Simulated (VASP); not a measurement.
# Si in VASP: further runs

Si is run at these levels: PBEsol; tasks: single point.

Everything below comes from runs of VASP 6.6.1. Logs are shortened: lines on timing, memory, paths and dates and some standing lists are left out, and cuts for length are marked.

## 1. The cell of the first run

It takes space group I4_1/amd (No. 141, tetragonal). Conventional cell: a = 4.679 Å, b = 4.679 Å, c = 2.623 Å, α = 90.00°, β = 90.00°, γ = 90.00°. Si (site symmetry -4m2) has 10 Si at 2.43 to 3.06 Å within 3.2 Å.

## 2. Single point, PBEsol

INCAR reads:

```
PREC = Accurate
ENCUT = 520
EDIFF = 1E-6
ISMEAR = -1
SIGMA = 0.05
LREAL = False
LASPH = True
NELM = 100
ALGO = Normal
ISIF = 2
LWAVE = False
LCHARG = True
GGA = PS
LELF = True
LVHAR = True
NBANDS = 11
```

KPOINTS reads:

```
regular mesh
0
Gamma
  11 11 11
```

POSCAR reads:

```
Si
1.0
   -2.3393228040      2.3393228040      1.3113001418
    2.3393228040     -2.3393228040      1.3113001418
    2.3393228040      2.3393228040     -1.3113001418
Si
2
Direct
    0.5000000000      0.5000000000      0.0000000000
    0.2500000000      0.7500000000      0.5000000000
```

Potentials or basis: VASP PAW PBE potentials, release 64 (Si).

Run with:

```sh
cat potpaw_PBE.64/Si/POTCAR > POTCAR
mpirun -np 1 vasp_std > vasp.out
```

OUTCAR:

```text
PREC = Accurate
   ENCUT = 520
   EDIFF = 1E-6
   ISMEAR = -1
   LREAL = False
   LASPH = True
   NELM = 100
   ISIF = 2
   GGA = PS

 ion  position               nearest neighbor table
   1  0.500  0.500  0.000-   2 2.43   2 2.43   2 2.43   2 2.43   2 3.06   2 3.06   2 3.06   2 3.06

   2  0.250  0.750  0.500-   1 2.43   1 2.43   1 2.43   1 2.43   1 3.06   1 3.06   1 3.06   1 3.06

  LATTYP: Found a body centered tetragonal cell.
 ALAT       =     4.6786456080
 C/A-ratio  =     0.5605468983

  Lattice vectors:

 A1 = (  -2.3393228040,   2.3393228040,   1.3113001418)
 A2 = (   2.3393228040,  -2.3393228040,   1.3113001418)
 A3 = (   2.3393228040,   2.3393228040,  -1.3113001418)

Analysis of symmetry for initial positions (statically):
=====================================================================
 Subroutine PRICEL returns:
 Original cell was already a primitive cell.

 Routine SETGRP: Setting up the symmetry group for a
 body centered tetragonal supercell.

 Subroutine GETGRP returns: Found 16 space group operations
 (whereof  8 operations were pure point group operations)
 out of a pool of 16 trial point group operations.

The static configuration has the point symmetry D_2d.
 The point group associated with its full space group is D_4h.

Analysis of symmetry for dynamics (positions and initial velocities):
=====================================================================
 Subroutine PRICEL returns:
 Original cell was already a primitive cell.

 Routine SETGRP: Setting up the symmetry group for a
 body centered tetragonal supercell.

 Subroutine GETGRP returns: Found 16 space group operations
 (whereof  8 operations were pure point group operations)
 out of a pool of 16 trial point group operations.

The dynamic configuration has the point symmetry D_2d.
 The point group associated with its full space group is D_4h.

 Subroutine INISYM returns: Found 16 space group operations
 (whereof  8 operations are pure point group operations),
 and found     1 'primitive' translations

----------------------------------------------------------------------------------------

                                     Primitive cell

  volume of cell :      28.7040

  direct lattice vectors                    reciprocal lattice vectors
    -2.339322804  2.339322804  1.311300142     0.000000000  0.213737069  0.381300958
     2.339322804 -2.339322804  1.311300142     0.213737069  0.000000000  0.381300958
     2.339322804  2.339322804 -1.311300142     0.213737069  0.213737069  0.000000000

  length of vectors
     3.558703475  3.558703475  3.558703475     0.437120069  0.437120069  0.302269862

  position of ions in fractional coordinates (direct lattice)
     0.500000000  0.500000000  0.000000000
     0.250000000  0.750000000  0.500000000

  ion indices of the primitive-cell ions
   primitive index   ion index
                 1           1
                 2           2

----------------------------------------------------------------------------------------

 KPOINTS: regular mesh

Automatic generation of k-mesh.
 Grid dimensions read from file:
 generate k-points for:   11   11   11

 Generating k-lattice:

  Cartesian coordinates                     Fractional coordinates (reciprocal lattice)
     0.000000000  0.019430643  0.034663723     0.090909091  0.000000000  0.000000000
     0.019430643  0.000000000  0.034663723     0.000000000  0.090909091  0.000000000
     0.019430643  0.019430643  0.000000000     0.000000000  0.000000000  0.090909091

  Length of vectors
     0.039738188  0.039738188  0.027479078

  Shift w.r.t. Gamma in fractional coordinates (k-lattice)
     0.000000000  0.000000000  0.000000000

 Subroutine IBZKPT returns following result:
 ===========================================

 Found    126 irreducible k-points:

 Following reciprocal coordinates:
            Coordinates               Weight
  0.000000  0.000000  0.000000      1.000000
  0.090909  0.000000 -0.000000      8.000000
  0.181818  0.000000 -0.000000      8.000000
  0.272727  0.000000 -0.000000      8.000000
  0.363636 -0.000000  0.000000      8.000000
  0.454545 -0.000000  0.000000      8.000000
[... 16 lines left out ...]
 -0.272727  0.181818  0.000000     16.000000
 -0.181818  0.181818  0.000000      4.000000
 [... further k-points ...]
   k-points           NKPTS =    126   k-points in BZ     NKDIM =    126   number of bands    NBANDS=     11
   number of dos      NEDOS =    301   number of ions     NIONS =      2
   total plane-waves  NPLWV =  21952
   dimension x,y,z NGX =    28 NGY =   28 NGZ =   28
   dimension x,y,z NGXF=    56 NGYF=   56 NGZF=   56
   ions per type =               2
   NGX,Y,Z   is equivalent  to a cutoff of  13.08, 13.08, 13.08 a.u.
   NGXF,Y,Z  is equivalent  to a cutoff of  26.16, 26.16, 26.16 a.u.
 SYSTEM =  unknown system
   PREC   = accura    normal or accurate (medium, high low for compatibility)
   ISTART =      0    job   : 0-new  1-cont  2-samecut
   ICHARG =      2    charge: 1-file 2-atom 10-const
   ISPIN  =      1    spin polarized calculation?
   LNONCOLLINEAR =      F non collinear calculations
   LSORBIT =      F    spin-orbit coupling
   LASPH  =      T    aspherical Exc in radial PAW
   ENCUT  =  520.0 eV  38.22 Ry    6.18 a.u.   6.62  6.62  6.62*2*pi/ulx,y,z
   NELM   =    100;   NELMIN=  2; NELMDL= -5     # of ELM steps
   EDIFF  = 0.1E-05   stopping-criterion for ELM
   LREAL  =      F    real-space projection
   EDIFFG = 0.1E-04   stopping-criterion for IOM
   NSW    =      0    number of steps for IOM
   IBRION =     -1    ionic relax: 0-MD 1-quasi-New 2-CG
   NFREE  =      0    steps in history (QN), initial steepest desc. (CG)
   ISIF   =      2    stress and relaxation
   ISYM   =      2    0-nonsym 1-usesym 2-fastsym
   POTIM  = 0.5000    time-step for ionic-motion
   TEBEG  =    0.0;   TEEND  =   0.0 temperature during run
   PSTRESS=    0.0 pullay stress
   NELECT =       8.0000    total number of electrons
   NUPDOWN=      -1.0000    fix difference up-down
   EMIN   =  10.00;   EMAX   =-10.00  energy-range for DOS
   EFERMI =   0.00;   METHOD = LEGACY
   ISMEAR =    -1;   SIGMA  =   0.05  broadening in eV -4-tet -1-fermi 0-gaus
   EFERMI_NEDOS =   21; number of points for ismear=-14 and -15
   IALGO  =     38    algorithm
   IMIX   =      4    mixing-type and parameters
     AMIX     =   0.40;   BMIX     =  1.00
     AMIX_MAG =   1.60;   BMIX_MAG =  1.00
  volume/ion in A,a.u.               =      14.35        96.85
  Fermi-wavevector in a.u.,A,eV,Ry     =   1.069360  2.020798 15.558688  1.143531
  Thomas-Fermi vector in A             =   2.205037
   LORBIT       =      0    0 simple, 1 ext, 2 COOP (PROOUT), +10 PAW based schemes
   GGA     = PS    functional components
   LHFCALC =     F    Hartree Fock is set to
   AEXX    =    0.0000 exact exchange contribution
   IVDW    =     0    specifies the selected vdW correction
   LEPSILON=     F    determine dielectric tensor
   LRPA    =     F    only Hartree local field effects (RPA)
 non-spin polarized calculation
  energy-cutoff  :      520.00
  volume of cell :       28.70
 maximum number of plane-waves:       793
   NGX = 13   NGY = 13   NGZ = 13

 number of electron       8.0000001 magnetization

 Free energy of the ion-electron system (eV)
  ---------------------------------------------------
  ext. energy  EPLUGINS =         0.00000000
  ---------------------------------------------------
  free energy    TOTEN  =       -11.08543798 eV

  energy without entropy =      -11.07885270  energy(sigma->0) =      -11.08214534

 E-fermi :   9.8871     XC(G=0): -11.2128

 val. band max:        9.8743012736   @ k =  -0.1818   0.1818   0.0000
 cond. band min:       9.8885288622   @ k =   0.3636   0.2727   0.0000
 fundamental gap:      0.0142275886
 Fermi energy:         9.8870869064

 k-point     1 :       0.0000    0.0000    0.0000
  band No.  band energies     occupation
      1      -4.3968      2.00000
      2       7.3569      2.00000
      3       7.3569      2.00000
      4       8.2990      2.00000
      5      11.1984      0.00000
      6      17.5872      0.00000
      7      19.3660      0.00000
      8      19.3660      0.00000
      9      19.3955      0.00000
     10      20.2469      0.00000
     11      20.8935      0.00000

 k-point     2 :       0.0909    0.0000   -0.0000
  band No.  band energies     occupation
      1      -4.1690      2.00000
      2       6.8201      2.00000
      3       7.2335      2.00000
      4       9.2127      2.00000
      5      11.7361      0.00000
      6      16.3463      0.00000
      7      16.9659      0.00000
      8      18.7250      0.00000
      9      18.7757      0.00000
     10      19.7941      0.00000
     11      21.6792      0.00000

 k-point     3 :       0.1818    0.0000   -0.0000
  band No.  band energies     occupation
      1      -3.4877      2.00000
      2       6.3629      2.00000
      3       7.0739      2.00000
      4      10.6186      0.00000
      5      13.0804      0.00000
      6      13.5996      0.00000
      7      14.4510      0.00000
      8      16.7685      0.00000
      9      17.1805      0.00000
     10      18.3403      0.00000
     11      21.4652      0.00000

 k-point     4 :       0.2727    0.0000   -0.0000
  band No.  band energies     occupation
      1      -2.3587      2.00000
      2       6.2775      2.00000
      3       7.1235      2.00000
      4       9.5164      1.99880
      5      12.1348      0.00000
      6      13.5195      0.00000
      7      13.7623      0.00000
      8      15.8344      0.00000
      9      15.9506      0.00000
     10      17.2085      0.00000
     11      22.2356      0.00000
[... 239 lines left out ...]
 k-point    22 :      -0.3636    0.1818   -0.0000
  band No.  band energies     occupation
      1      -2.6242      2.00000
      2       3.1523      2.00000
      3       7.5817      2.00000
      4      11.2473      0.00000
      5      12.6565      0.00000
      6      13.2710      0.00000
      7      14.8193      0.00000
      8      17.4478      0.00000
      9      17.6205      0.00000
     10      19.8409      0.00000
     11      21.5208      0.00000

 k-point    23 :      -0.2727    0.1818    0.0000
  band No.  band energies     occupation
      1      -3.5183      2.00000
      2       3.4285      2.00000
      3       7.6906      2.00000
      4      10.7442      0.00000
      5      13.7903      0.00000
      6      15.1062      0.00000
      7      15.9102      0.00000
      8      17.2703      0.00000
      9      17.7673      0.00000
     10      21.3908      0.00000
     11      22.1275      0.00000

 k-point    24 :      -0.1818    0.1818    0.0000
  band No.  band energies     occupation
      1      -3.9621      2.00000
      2       4.1220      2.00000
      3       7.7466      2.00000
      4       9.8743      1.12716
      5      13.9206      0.00000
      6      14.9886      0.00000
      7      17.3057      0.00000
      8      18.9324      0.00000
      9      19.4915      0.00000
     10      20.1792      0.00000
     11      21.7205      0.00000

 [... further k-points ...]
[... 5 lines left out ...]
  --------------------------------------------------------------------------------------
  -------------------------------------------------------------------------------------
  Total        1.2985527      1.2985527      0.7237066      0.0000000      0.0000000     -0.0000000
  in kB       72.4815950     72.4815950     40.3952896      0.0000000      0.0000000     -0.0000000
  external PRESSURE =      61.7861599 kB  Pullay stress =       0.0000000 kB

 VOLUME and BASIS-vectors are now :
 -----------------------------------------------------------------------------
  energy-cutoff  :      520.00
  volume of cell :       28.70
      direct lattice vectors                 reciprocal lattice vectors
    -2.339322804  2.339322804  1.311300142     0.000000000  0.213737069  0.381300958
     2.339322804 -2.339322804  1.311300142     0.213737069  0.000000000  0.381300958
     2.339322804  2.339322804 -1.311300142     0.213737069  0.213737069  0.000000000

 POSITION                                       TOTAL-FORCE (eV/Angst)
 -----------------------------------------------------------------------------------
      0.00000      0.00000      1.31130         0.000000      0.000000     -0.000000
      2.33932      0.00000      0.65565        -0.000000     -0.000000      0.000000
 -----------------------------------------------------------------------------------
    total drift:                                0.000000      0.000000      0.000000

  FREE ENERGIE OF THE ION-ELECTRON SYSTEM (eV)
  ---------------------------------------------------
  free  energy   TOTEN  =       -11.0854379765 eV

  energy  without entropy=      -11.0788527035  energy(sigma->0) =      -11.08214534
```

Wall time 50 s (1 thread of Intel Xeon 6975P-C, shared host); peak memory 0.17 GiB.

What came out:

| Item | Value |
| --- | --- |
| Free energy | -11.0854 eV |
| Pressure | 6.2 GPa |
| Band gap on the k mesh | zero (band 4 reaches 12.29 eV, above the bottom of band 5 at 6.07 eV) |

Levels at points of the mesh, in eV from the Fermi level:
```
           k point  band 1  band 2  band 3  band 4  band 5  band 6  band 7  band 8  band 9
(0.00, 0.00, 0.00)  -14.28   -2.53   -2.53   -1.59    1.31    7.70    9.48    9.48    9.51
```

Caveat: the PAW data sets were made with another functional, which shifts forces and pressure a little.

## 3. Single point, PBEsol

This run uses another cell than the first one, of 14.95 Å³/atom, 1.042 times its volume.

INCAR reads:

```
  PREC = Accurate
  ENCUT = 520
  EDIFF = 1E-7
  ISMEAR = -1
  SIGMA = 0.05
  LREAL = F
  LASPH = T
  NELM = 80
  ALGO = Normal
  ISIF = 2
  LWAVE = F
  LCHARG = T
  GGA = PS
  LELF = T
  LVHAR = T
  NBANDS = 11
```

KPOINTS is that of step 2.

POSCAR reads:

```
Si
1.0
   -2.3713723045      2.3713723045      1.3292653899
    2.3713723045     -2.3713723045      1.3292653899
    2.3713723045      2.3713723045     -1.3292653899
Si
2
Direct
    0.5000000000      0.5000000000      0.0000000000
    0.2500000000      0.7500000000      0.5000000000
```

Potentials or basis: VASP PAW PBE potentials, release 64 (Si).

Run with:

```sh
cat potpaw_PBE.64/Si/POTCAR > POTCAR
mpirun -np 1 vasp_std > vasp.out
```

OUTCAR:

```text
PREC = Accurate
   ENCUT = 520
   EDIFF = 1E-7
   ISMEAR = -1
   LREAL = F
   LASPH = T
   NELM = 80
   ISIF = 2
   GGA = PS

 ion  position               nearest neighbor table
   1  0.500  0.500  0.000-   2 2.46   2 2.46   2 2.46   2 2.46   2 3.10   2 3.10   2 3.10   2 3.10

   2  0.250  0.750  0.500-   1 2.46   1 2.46   1 2.46   1 2.46   1 3.10   1 3.10   1 3.10   1 3.10

  LATTYP: Found a body centered tetragonal cell.
 ALAT       =     4.7427446090
 C/A-ratio  =     0.5605468983

  Lattice vectors:

 A1 = (  -2.3713723045,   2.3713723045,   1.3292653899)
 A2 = (   2.3713723045,  -2.3713723045,   1.3292653899)
 A3 = (   2.3713723045,   2.3713723045,  -1.3292653899)

Analysis of symmetry for initial positions (statically):
=====================================================================
 Subroutine PRICEL returns:
 Original cell was already a primitive cell.

 Routine SETGRP: Setting up the symmetry group for a
 body centered tetragonal supercell.

 Subroutine GETGRP returns: Found 16 space group operations
[... 174 lines left out ...]
  band No.  band energies     occupation
      1      -4.5629      2.00000
      2       6.9075      2.00000
      3       6.9075      2.00000
      4       7.6169      2.00000
      5      10.8387      0.00000
      6      16.9002      0.00000
      7      18.4715      0.00000
      8      18.4794      0.00000
      9      18.4794      0.00000
     10      19.6111      0.00000
     11      20.0433      0.00000
[... 309 lines left out ...]
 k-point    24 :      -0.1818    0.1818    0.0000
  band No.  band energies     occupation
      1      -4.1405      2.00000
      2       3.7105      2.00000
      3       7.2879      2.00000
      4       9.2923      1.53377
      5      13.4048      0.00000
      6      14.3480      0.00000
      7      16.5665      0.00000
      8      18.0530      0.00000
      9      18.6080      0.00000
     10      19.4595      0.00000
     11      20.9034      0.00000

 [... further k-points ...]

------------------------ aborting loop because EDIFF is reached ----------------------------------------

  FORCE on cell =-STRESS in cart. coord.  units (eV):
  Direction    XX          YY          ZZ          XY          YZ          ZX
  --------------------------------------------------------------------------------------
  -------------------------------------------------------------------------------------
  Total        0.2722599      0.2722599     -0.0764855      0.0000000      0.0000000      0.0000000
  in kB       14.5889182     14.5889182     -4.0984389      0.0000000      0.0000000      0.0000000
  external PRESSURE =       8.3597991 kB  Pullay stress =       0.0000000 kB

 VOLUME and BASIS-vectors are now :
 -----------------------------------------------------------------------------
  energy-cutoff  :      520.00
  volume of cell :       29.90
      direct lattice vectors                 reciprocal lattice vectors
    -2.371372304  2.371372304  1.329265390     0.000000000  0.210848376  0.376147610
     2.371372304 -2.371372304  1.329265390     0.210848376  0.000000000  0.376147610
     2.371372304  2.371372304 -1.329265390     0.210848376  0.210848376  0.000000000

 POSITION                                       TOTAL-FORCE (eV/Angst)
 -----------------------------------------------------------------------------------
      0.00000      0.00000      1.32927         0.000000     -0.000000     -0.000000
      2.37137     -0.00000      0.66463        -0.000000      0.000000      0.000000
 -----------------------------------------------------------------------------------
    total drift:                                0.000000      0.000000      0.000000

  FREE ENERGIE OF THE ION-ELECTRON SYSTEM (eV)
  ---------------------------------------------------
  free  energy   TOTEN  =       -11.1109739574 eV

  energy  without entropy=      -11.1041878243  energy(sigma->0) =      -11.10758089
```

Run time: 60 s. Hardware: 1 thread of Intel Xeon 6975P-C, shared host; peak memory 0.17 GiB.

Results:

```
Free energy            : -11.1110 eV
Pressure               : 0.8 GPa
Band gap on the k mesh : zero (band 4 reaches 11.71 eV, above the bottom of band 5 at 5.68 eV)
```

Stress tensor (GPa, compression positive):
```
 1.46  0.00  0.00
 0.00  1.46  0.00
 0.00  0.00 -0.41
```

Caveat: the PAW data sets were made with another functional, which shifts forces and pressure a little.

(Part 1 of 2 ends here.)
